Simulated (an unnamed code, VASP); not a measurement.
# Tl (hcp) in two plane-wave programs

One calculation is typed for both programs; each brings its own data sets. How far apart do they land? The cell is taken from a series of runs on this material, whose earlier steps may have relaxed, scaled, displaced or heated it; both programs get it as it stands.

Main program and level: unnamed code; plane waves, with VASP 6.6.1 beside it; PBE0.

## Step 1: The starting structure

Symmetry: P6_3/mmc, No. 194, hexagonal system. Conventional cell: a = 3.618 Å, b = 3.618 Å, c = 5.560 Å, α = 90.00°, β = 90.00°, γ = 120.00°. Tl has 12 Tl at 3.48 to 3.62 Å nearest.

## Step 2: unnamed code: single point, PBE0

The unnamed code runs on its default PAW (the set named soft_2) files.

A single point takes one fixed geometry, so differences don't come from the geometry; what else differs is listed under the comparison.

input.yaml

```yaml
crystal:
  lattice:
    - [3.6176219464, 0.0, 0.0]
    - [-1.8088109732, 3.1329525068, 0.0]
    - [0.0, 0.0, 5.5596132319]
  atoms:
    - { symbol: Tl, position: [0.3333333333, 0.6666666667, 0.25] }
    - { symbol: Tl, position: [0.6666666667, 0.3333333333, 0.75] }
basis:
  ecutwfc: 420
  xc_grid: 2
hamiltonian:
  xc: pbe0
kpoints:
  mp_grid: { grid: [7, 7, 4] }
scf:
  occupations: { method: fermi_dirac, width: 0.05 }
  max_iter: 150
output:
  forces: true
  stress: true
checkpoint:
  write: "../pbe0.run"
  compress: false
  write_wavefunctions: false
  write_every: 100000
```

Launch:

```bash
$ dft run input.yaml --threads 4 --pin off --max-ram 9420MiB --backend cpu --events-out ev --progress --plain --runs-dir out
```

Numbers of over 12 decimals in the logs are rounded to 6 here.

Log:

```text
Warning: output.stress: scf.convergence.dr2_threshold = 1e-7 eV (the SCF's general default) is looser than the 2e-10 eV advised for a printed stress (1e-10 eV for each atom of the cell: 2). What an SCF threshold leaves in a stress goes as its square root, and in the free energy as the threshold itself, and one threshold admits the most on a small cell: [figures from the program's tests cut] Set scf.convergence.dr2_threshold to 2e-10 eV or tighter. The threshold is an SCF's pass mark: one that does not reach it within its budget of iterations ends unconverged, or closes short of it on a stop that the run arms, and scf.convergence.dr2_threshold's page says what that costs each kind of run
Warning: output.stress: scf.exx.energy_threshold = 1e-6 eV is looser than the 2e-8 eV advised for a stress under a hybrid functional (1e-8 eV for each atom of the cell: 2). Every SCF of the exchange loop can meet its threshold on dr2 while the loop round them stops early: no threshold on dr2 bounds what that leaves in the stress. Set scf.exx.energy_threshold to 2e-8 eV or tighter. The threshold is the loop's pass mark: a loop that does not reach it within its budget of cycles ends unconverged, and scf.exx.energy_threshold's page has the law
Engine: dft, aarch64-unknown-linux-gnu
Pseudopotentials: kind: paw
Pseudopotential: Tl, paw, valence charge 13, recommended cutoff 420 eV (normal), Tl.paw
Functional definition: PBE0
  parameter a = 0.25
  parameter kappa = 0.804
  parameter beta = 0.066725
  exchange = (1 - a)*pbe_x(kappa = kappa, mu = beta*pi^2/3) + a*exact_x
  correlation = pbe_c(beta = beta)
Crystal: 2 atoms, lattice volume = 63.012 Å³
Basis set: ecut = 420 eV, 1219 PW (Γ), exchange–correlation on 50×50×80 points (8 copies of the dense FFT grid, shifted against one another)
Bands: 17, of which v1, the nominal top of the filled ones, is band 13 counted from 1 (12 counted from 0)
Symmetry: 24 space group operations
Space group: P63/mmc (ITA 194), of the structure as read, at distance tolerance 4.0e-5 Å
k-points: 24 of 196
Non-local potential: Tl, projectors of the file, l = 0: 2, l = 1: 2, l = 2: 2, l = 3: 1
PAW form: soft (Blöchl's): semilocal exchange-correlation on the pseudo side does not see the compensation charge
PAW frozen core: Tl, regenerated for the run's functional, and the local potential with it (the file was generated under x = pbe(κ = 0.804, μ = 0.219515), c = pbe(β = 0.066725))
PAW one-centre angular grid: Tl, 590 points (default); XC on 64 Gauss nodes
Initial density: superposition of atomic densities (neutral atoms: chi_scale 0, normalization atom), corrected by the library's trained network
Initial wavefunctions: pseudopotential atomic-orbital guess
Functional: x = pbe(κ = 0.804, μ = 0.219515), c = pbe(β = 0.066725), warm-up for x = 0.75 pbe(κ = 0.804, μ = 0.219515) + 0.25 exact, c = pbe(β = 0.066725)
SCF iter   1: F=—  HF=-22888.246541 eV  |F-HF|=—  |Δ(HF+E_count)|=         —  Δρ=1.86e-3  dr2=3.25e-3  ethr=1.77e-3  ⟨swp⟩=6.9  Hψ=1717  notcnv=0
preconditioner: auto → none  [insulator: Δε(μ)=0.137 eV  Ē_g=13.431 eV  σ=0.050 eV  W_gap=0.58  n_scr=22 (ndim 8)  ℏωp=23.9 eV  f_vac=0.000  D(μ)=1.60/eV (n_scr^D=8)]
SCF iter   2: F=—  HF=-22888.246150 eV  |F-HF|=—  |Δ(HF+E_count)|=   3.91e-4  Δρ=7.48e-4  dr2=5.31e-4  ethr=1.25e-5  ⟨swp⟩=3.7  Hψ=1018  notcnv=0  defer=3
iter 3 solved again at ethr=1.99e-8 eV; its pass at ethr=2.04e-6 eV (dr2=5.16e-6 eV) is discarded
SCF iter   3: F=—  HF=-22888.246104 eV  |F-HF|=—  |Δ(HF+E_count)|=   4.62e-5  Δρ=1.03e-4  dr2=5.12e-6  ethr=1.99e-8  ⟨swp⟩=4.2  Hψ=1979  notcnv=0  defer=1
SCF iter   4: F=—  HF=-22888.246104 eV  |F-HF|=—  |Δ(HF+E_count)|=   6.20e-7  Δρ=3.78e-5  dr2=4.52e-7  ethr=1.97e-8  ⟨swp⟩=3.1  Hψ=986  notcnv=0  defer=2
SCF iter   5: F=—  HF=-22888.246104 eV  |F-HF|=—  |Δ(HF+E_count)|=   3.60e-7  Δρ=4.51e-6  dr2=7.94e-9  ethr=1.74e-9  ⟨swp⟩=3.5  Hψ=816  notcnv=0  defer=2
SCF iter   6: F=-22888.246104 eV  HF=-22888.246104 eV  |F-HF|=3.82e-10  |Δ(HF+E_count)|=   1.28e-8  Δρ=1.15e-6  dr2=5.78e-10  ethr=3.06e-11  ⟨swp⟩=4.2  Hψ=1123  notcnv=0  defer=2
SCF 1 converged in 6 iterations: F = -22888.246104 eV  dr2 = 5.78e-10
  greatest PAW one-centre occupation: 0.963 electrons in one spin orbital (limit 2), on the Tl atom at site 1 (counted from 0), in its partial waves of l = 2
Initial density: handed on by an earlier stage of this run
Initial wavefunctions: those handed on with the density
Functional: x = 0.75 pbe(κ = 0.804, μ = 0.219515) + 0.25 exact, c = pbe(β = 0.066725)
Frozen-core exchange: fock
iter 1 solved again at ethr=3.62e-5 eV; its pass at ethr=1.00e-1 eV (dr2=9.42e-3 eV) is discarded
SCF iter   1: F=—  HF=-22889.153701 eV  |F-HF|=—  |Δ(HF+E_count)|=         —  Δρ=4.74e-3  dr2=1.23e-2  ethr=3.62e-5  ⟨swp⟩=5.4  Hψ=2163  notcnv=0
preconditioner: auto → none  [insulator: Δε(μ)=0.329 eV  Ē_g=16.022 eV  σ=0.050 eV  W_gap=0.91  n_scr=22 (ndim 8)  ℏωp=23.9 eV  f_vac=0.000  D(μ)=0.24/eV (n_scr^D=0)]
SCF iter   2: F=—  HF=-22889.150084 eV  |F-HF|=—  |Δ(HF+E_count)|=   3.62e-3  Δρ=1.04e-3  dr2=1.25e-3  ethr=3.62e-5  ⟨swp⟩=3.0  Hψ=1030  notcnv=0
SCF iter   3: F=—  HF=-22889.150372 eV  |F-HF|=—  |Δ(HF+E_count)|=   2.88e-4  Δρ=3.81e-4  dr2=9.19e-4  ethr=1.54e-6  ⟨swp⟩=3.8  Hψ=797  notcnv=0
SCF iter   4: F=—  HF=-22889.159073 eV  |F-HF|=—  |Δ(HF+E_count)|=   8.70e-3  Δρ=7.47e-4  dr2=2.49e-4  ethr=2.06e-7  ⟨swp⟩=5.0  Hψ=1604  notcnv=0  defer=1
SCF iter   5: F=—  HF=-22889.159008 eV  |F-HF|=—  |Δ(HF+E_count)|=   6.51e-5  Δρ=6.29e-5  dr2=2.47e-5  ethr=2.06e-7  ⟨swp⟩=3.1  Hψ=1048  notcnv=0
SCF iter   6: F=-22889.159161 eV  HF=-22889.159163 eV  |F-HF|=1.49e-6  |Δ(HF+E_count)|=   1.54e-4  Δρ=1.13e-4  dr2=5.75e-6  ethr=3.09e-9  ⟨swp⟩=5.2  Hψ=1679  notcnv=0  defer=2
SCF 2 stopped early in 6 iterations: F = -22889.159161 eV  dr2 = 5.75e-6
  greatest PAW one-centre occupation: 0.965 electrons in one spin orbital (limit 2), on the Tl atom at site 1 (counted from 0), in its partial waves of l = 2
hybrid outer 1: dexx = +9.607e-3 eV, tail = 2.16e-5 eV
Frozen-core exchange: fock
SCF iter   1: F=—  HF=-22889.158860 eV  |F-HF|=—  |Δ(HF+E_count)|=         —  Δρ=3.92e-5  dr2=5.85e-6  ethr=4.16e-7  ⟨swp⟩=4.0  Hψ=868  notcnv=0
preconditioner: auto → none  [insulator: Δε(μ)=0.418 eV  Ē_g=15.947 eV  σ=0.050 eV  W_gap=0.95  n_scr=22 (ndim 8)  ℏωp=23.9 eV  f_vac=0.000  D(μ)=0.20/eV (n_scr^D=0)]
SCF iter   2: F=—  HF=-22889.158860 eV  |F-HF|=—  |Δ(HF+E_count)|=   3.76e-7  Δρ=1.35e-5  dr2=4.91e-6  ethr=4.14e-9  ⟨swp⟩=3.3  Hψ=1048  notcnv=0
SCF iter   3: F=—  HF=-22889.158965 eV  |F-HF|=—  |Δ(HF+E_count)|=   1.05e-4  Δρ=1.17e-5  dr2=2.13e-7  ethr=3.93e-10  ⟨swp⟩=4.9  Hψ=1261  notcnv=0  defer=1
SCF iter   4: F=—  HF=-22889.158965 eV  |F-HF|=—  |Δ(HF+E_count)|=   6.26e-8  Δρ=6.37e-6  dr2=5.82e-8  ethr=3.93e-10  ⟨swp⟩=3.1  Hψ=1046  notcnv=0
SCF iter   5: F=—  HF=-22889.158965 eV  |F-HF|=—  |Δ(HF+E_count)|=   8.12e-9  Δρ=1.21e-6  dr2=4.62e-8  ethr=4.93e-11  ⟨swp⟩=3.0  Hψ=1097  notcnv=0
SCF iter   6: F=-22889.158965 eV  HF=-22889.158965 eV  |F-HF|=3.34e-9  |Δ(HF+E_count)|=   2.76e-7  Δρ=2.27e-6  dr2=8.39e-9  ethr=2.46e-12  ⟨swp⟩=5.2  Hψ=1388  notcnv=0  defer=1
SCF 3 converged in 6 iterations: F = -22889.158965 eV  dr2 = 8.39e-9
  Residual-converged pass: ⟨swp⟩=2.0  Hψ=563  notcnv=0  max |occ|·‖R‖ = 2.4e-6 eV (tolerance 2.4e-6 eV)  dr2=8.39e-9  dr2_onsite=4.98e-11  max |Δocc| = 3.3e-14
hybrid outer 2: dexx = +5.258e-7 eV, tail = 1.87e-8 eV, Δε = 3.78e-3 eV (about 1.62e-4 eV left of the loop's levels)
hybrid SCF converged: 2 outer / 12 inner (+6 warm-up), last move |dexx| = 5.26e-7 eV, tail = 1.87e-8 eV
Stability not checked: this state was not tested for a lower state beside it, because the functional holds exact exchange (a hybrid, or Hartree-Fock), whose exchange loop this test does not read (fock_operator; see scf.lower_state_search)
Free energy (F): -22889.158965 eV
Frozen-core exchange: fock
Harris-Foulkes:  -22889.158965 eV  (|F-HF|=3.34e-9)
Internal energy: -22889.156722 eV  (E = F + TS)
E sigma→0 (E₀):  -22889.157844 eV
Entropy (-TS):   -0.002243 eV (-1.121 meV/atom)
Fermi energy:    9.157108 eV
--- Per-component energies (eV) ---
  E_band       = -66.100327
  E_kinetic    = 668.457414
  E_local      = -1866.139215  (includes V_loc(G=0)·N_el)
  E_nonlocal   = 632.557603
  E_hartree    = 691.118269
  E_xc         = -354.195201
  E_vxc        = -218.535956  (∫ρ·V_xc dr)
  E_exx        = -66.077342  (= α·E_x^exact, valence–valence)
  E_paw        = -20371.747839  (= ΣΔE_a)
  E_vpaw       = -532.521181  (= ΣTr[D̂ρ^β])
  E_aug_tail   = 0.000068  (compensation charges beyond the density's cutoff)
  E_ewald      = -2224.213572
  E_core_change = 1.083092  (= ΣΔE_core)
  E_smearing   = -0.002243  (= −TS)
  E_closure    = -0.000000  (closes the sum)
  Σ components = -22889.158965   (vs F -22889.158965, Δ=0.00e0)
--- Forces (eV/Å), atoms counted from 1 ---
  atom   1  Tl    -0.00000000    -0.00000000     0.00000000
  atom   2  Tl     0.00000000     0.00000000     0.00000000
  max |Σ_I F_I| component: 1.39e-17 eV/Å
--- Stress (GPa, compression-positive) ---
       -0.419264       0.000000       0.000000
       -0.000000      -0.419264       0.000000
        0.000000       0.000000      -2.485667
  P = ⅓ Tr σ = -1.1081 GPa (-11.081 kbar)
--- Band table (eV; the first three rows and the last of 24) ---
  k-point 0: bands = [... 9 lower, -4.2566, -1.9828, 3.3779, 6.1189, 17.0028, 17.0028]
  k-point 1: bands = [... 9 lower, -4.2721, -1.6057, 1.5174, 8.8870, 17.2918, 17.2918]
  k-point 2: bands = [... 9 lower, -4.3421, -0.4323, -0.4323, 13.3450, 13.3450, 18.0361]
  k-point 23: bands = [... 9 lower, -4.2454, 3.5807, 3.5807, 7.7718, 7.7718, 10.2145]
  guard bands above this table: 2 of the run's 17 bands. The solve was not asked for them (output.publish_guard_bands: true or output.eigenvalues: true publishes all)
```

Run time: 58 s. Hardware: 4 threads of Arm Neoverse V2, overloaded host; peak memory 1.5 GiB.

The run ends at a pressure of -1.11 GPa.

## Step 3: VASP: single point, PBE0

The same cell, functional, mesh and smearing now go to VASP, with its own data sets.

Lines of VASP's logs that name or quote its potential files are left out.

The run reads the wave functions of an earlier VASP run, which isn't shown here.

INCAR

```
SYSTEM = Tl
PREC = Accurate
ENCUT = 400
EDIFF = 1E-06
NELM = 100
ISMEAR = -1
SIGMA = 0.05
LREAL = .FALSE.
ALGO = Normal
LHFCALC = .TRUE.
AEXX = 0.25
GGA = PE
LASPH = .TRUE.
NBANDS = 19
PRECFOCK = Fast
LORBIT = 11
LWAVE = .FALSE.
LCHARG = .FALSE.
KPAR = 8
ISIF = 2
```

POSCAR

```
Tl
1.0
    3.6176219464      0.0000000000      0.0000000000
   -1.8088109732      3.1329525068      0.0000000000
    0.0000000000      0.0000000000      5.5596132319
Tl
2
Direct
    0.3333333333      0.6666666667      0.2500000000
    0.6666666667      0.3333333333      0.7500000000
```

KPOINTS

```
Automatic mesh
0
Gamma
7 7 4
0 0 0
```

PAW data sets: Tl_d (PBE family, release 64).

Launch:

```bash
$ mpirun -np 8 vasp_std
```

Log:

```text
[banner, memory and clock lines left out]
running    8 mpi-ranks, on    1 nodes
 distrk:  each k-point on    1 cores,    8 groups
 distr:  one band on    1 cores,    1 groups

 POSCAR found type information on POSCAR Tl
 POSCAR found :  1 types and       2 ions
|                                                                             |
|           W    W    AA    RRRRR   N    N  II  N    N   GGGG   !!!           |
|           W    W   A  A   R    R  NN   N  II  NN   N  G    G  !!!           |
|           W    W  A    A  R    R  N N  N  II  N N  N  G       !!!           |
|           W WW W  AAAAAA  RRRRR   N  N N  II  N  N N  G  GGG   !            |
|           WW  WW  A    A  R   R   N   NN  II  N   NN  G    G                |
|           W    W  A    A  R    R  N    N  II  N    N   GGGG   !!!           |
|                                                                             |
|     For optimal performance we recommend to set                             |
|       NCORE = 2 up to number-of-cores-per-socket                            |
|     NCORE specifies how many cores store one orbital (NPAR=cpu/NCORE).      |
|     This setting can greatly improve the performance of VASP for DFT.       |
|     The default, NCORE=1 might be grossly inefficient on modern             |
|     multi-core architectures or massively parallel machines. Do your        |
|     Unfortunately you need to use the default for GW and RPA                |
|     calculations (for HF NCORE is supported but not extensively tested      |
|     yet).                                                                   |
|                                                                             |

 LDA part: xc-table for (Slater+PW92), standard interpolation
 found WAVECAR, reading the header
 POSCAR, INCAR and KPOINTS ok, starting setup
 FFT: planning ... GRIDC
 FFT: planning ... GRID_SOFT
 FFT: planning ... GRID
 reading WAVECAR
 the WAVECAR file was read successfully
 initial charge from wavefunction
 entering main loop
       N       E                     dE             d eps       ncg     rms          rms(c)
DAV:   1    -0.551103307518E+01   -0.55110E+01   -0.48443E-01   926   0.496E+00    0.916E-01
DAV:   2    -0.551671397327E+01   -0.56809E-02   -0.16163E-02   976   0.728E-01    0.507E-01
DAV:   3    -0.551624477357E+01    0.46920E-03   -0.35969E-03   976   0.434E-01    0.218E-01
DAV:   4    -0.551637409421E+01   -0.12932E-03   -0.54372E-04   965   0.183E-01    0.975E-02
DAV:   5    -0.551644119740E+01   -0.67103E-04   -0.50280E-05   968   0.577E-02    0.522E-02
DAV:   6    -0.551646716412E+01   -0.25967E-04   -0.58570E-06   775   0.203E-02    0.314E-02
DAV:   7    -0.551647822965E+01   -0.11066E-04   -0.19365E-06   717   0.129E-02    0.196E-02
DAV:   8    -0.551648329061E+01   -0.50610E-05   -0.71494E-07   471   0.837E-03    0.122E-02
DAV:   9    -0.551648570337E+01   -0.24128E-05   -0.38987E-07   471   0.589E-03    0.760E-03
DAV:  10    -0.551648691891E+01   -0.12155E-05   -0.14052E-07   474   0.368E-03    0.472E-03
DAV:  11    -0.551648755667E+01   -0.63775E-06   -0.58421E-08   468   0.233E-03
   1 F= -.55164876E+01 E0= -.55154070E+01  d E =-.216121E-02
```

OUTCAR, selected parts (step 3):

```text
ion  position               nearest neighbor table
   1  0.333  0.667  0.250-   2 3.48   2 3.48   2 3.48   2 3.48   2 3.48   2 3.48
   2  0.667  0.333  0.750-   1 3.48   1 3.48   1 3.48   1 3.48   1 3.48   1 3.48

  LATTYP: Found a hexagonal cell.
 ALAT       =     3.6176219464
 C/A-ratio  =     1.5368143256

 Subroutine GETGRP returns: Found 24 space group operations
 (whereof 12 operations were pure point group operations)

The static configuration has the point symmetry D_3d.
 The point group associated with its full space group is D_6h.

 Found     24 irreducible k-points:

   k-points           NKPTS =     24   k-points in BZ     NKDIM =    196   number of bands    NBANDS=     19

   dimension x,y,z NGX =    24 NGY =   24 NGZ =   36
   dimension x,y,z NGXF=    48 NGYF=   48 NGZF=   72

   ENCUT  =  400.0 eV  29.40 Ry    5.42 a.u.   5.90  5.90  9.07*2*pi/ulx,y,z

   NELECT =      26.0000    total number of electrons

 k-points in reciprocal lattice and weights: Automatic mesh
   0.00000000  0.00000000  0.00000000       0.005
   0.14285714  0.00000000  0.00000000       0.031
   0.28571429  0.00000000  0.00000000       0.031
   0.42857143  0.00000000  0.00000000       0.031
   0.14285714  0.14285714  0.00000000       0.031
   0.28571429  0.14285714  0.00000000       0.061
   0.42857143  0.14285714  0.00000000       0.031
   0.28571429  0.28571429  0.00000000       0.031
   0.00000000  0.00000000  0.25000000       0.010
[...]
0.42857143  0.14285714  0.50000000       0.031
   0.28571429  0.28571429  0.50000000       0.031

  exchange ACFDT corr.  =         0.00000000  see jH, gK, PRB 81, 115126

 average (electrostatic) potential at core
       1 -77.8165       2 -77.8165

 E-fermi :   5.7023

 k-point     1 :       0.0000    0.0000    0.0000
  band No.  band energies     occupation
    ...
      9      -7.6871      2.00000
     10      -7.6871      2.00000
     11      -5.4705      2.00000
     12      -0.1144      2.00000
     13       2.6178      2.00000
     14      13.5296      0.00000
     15      13.5296      0.00000
     16      15.6112      0.00000
     17      15.6112      0.00000
     18      16.2608      0.00000
    ...

 k-point     2 :       0.1429    0.0000    0.0000
  band No.  band energies     occupation
    ...
      9      -7.7406      2.00000
     10      -7.6726      2.00000
     11      -5.0837      2.00000
     12       0.1495      2.00000
     13       3.1323      2.00000
     14      10.4375      0.00000
     15      12.2624      0.00000
     16      13.5731      0.00000
     17      16.1159      0.00000
     18      16.1633      0.00000
    ...

 k-point     3 :       0.2857    0.0000    0.0000
  band No.  band energies     occupation
    ...
      9      -7.7865      2.00000
     10      -7.6477      2.00000
     11      -3.9108      2.00000
     12       0.8112      2.00000
     13       4.5514      2.00000
     14       6.5639      0.00000
     15      10.4960      0.00000
     16      10.7038      0.00000
     17      13.2044      0.00000
     18      14.4734      0.00000
    ...

  Total       -0.2226352     -0.2226352     -1.0297875      0.0000000      0.0000000      0.0000000
  in kB       -5.6608653     -5.6608653    -26.1840384      0.0000000      0.0000000      0.0000000
  external PRESSURE =     -12.5019230 kB  Pullay stress =       0.0000000 kB

  energy-cutoff  :      400.00
  volume of cell :       63.01
      direct lattice vectors                 reciprocal lattice vectors
     3.617621946  0.000000000  0.000000000     0.276424683  0.159593865  0.000000000
    -1.808810973  3.132952507  0.000000000     0.000000000  0.319187730  0.000000000
     0.000000000  0.000000000  5.559613232     0.000000000  0.000000000  0.179868627

 POSITION                                       TOTAL-FORCE (eV/Angst)
 -----------------------------------------------------------------------------------
     -0.00000      2.08864      1.38990         0.000000     -0.000000     -0.000000
      1.80881      1.04432      4.16971        -0.000000      0.000000      0.000000
 -----------------------------------------------------------------------------------
    total drift:                                0.000000      0.000000      0.000000

  FREE ENERGIE OF THE ION-ELECTRON SYSTEM (eV)
  ---------------------------------------------------
  free  energy   TOTEN  =        -5.5164875567 eV

  energy  without entropy=       -5.5143263515  energy(sigma->0) =       -5.51540695

 total charge
# of ion       s       p       d       tot
------------------------------------------
    1        1.199   0.350   9.659  11.208
    2        1.199   0.350   9.659  11.208
--------------------------------------------------
tot          2.398   0.701  19.318  22.417

[... 3 further parts left out ...]
```

The run ends at a pressure of -1.25 GPa.

## Step 4: Differences

Known differences besides the potentials themselves: exact exchange at q = 0 is treated differently, which shows on coarse meshes; VASP keeps PBE cores, the unnamed code makes them for the functional; the cutoff is 420 eV in the unnamed code and 400 eV in VASP; VASP takes a coarser grid for exact exchange (PRECFOCK = Fast). Total energies have different zeros and are not compared.

Both answers:

```csv
quantity,unnamed code,VASP,difference
pressure (GPa),-1.11,-1.25,+0.14
```

## Step 5: What came out

* difference in pressure (single point, PBE0): 0.14 GPa

What this shows: The difference in pressure is 0.14 GPa (single point, PBE0), within the 1 GPa picked in this series as the mark of a large difference. Such differences can come from data sets, numerical settings and the points named under the comparisons, not from the functional's error against experiment.

[Lines on the potential files, build, host, timing and source positions are cut from VASP's logs without a mark.]

[Logs are printed without paths, hosts, clocks, repeated set-up lines and the standing remarks that a program may print on its own settings, such as how far it seeks lower states.]

[Hosts, paths, dates, database ids (printed as entryN), source tags and the programs' standing remarks are cut or masked in the printed files.]

[VASP runs that did not converge can be left out without a line of their own.]
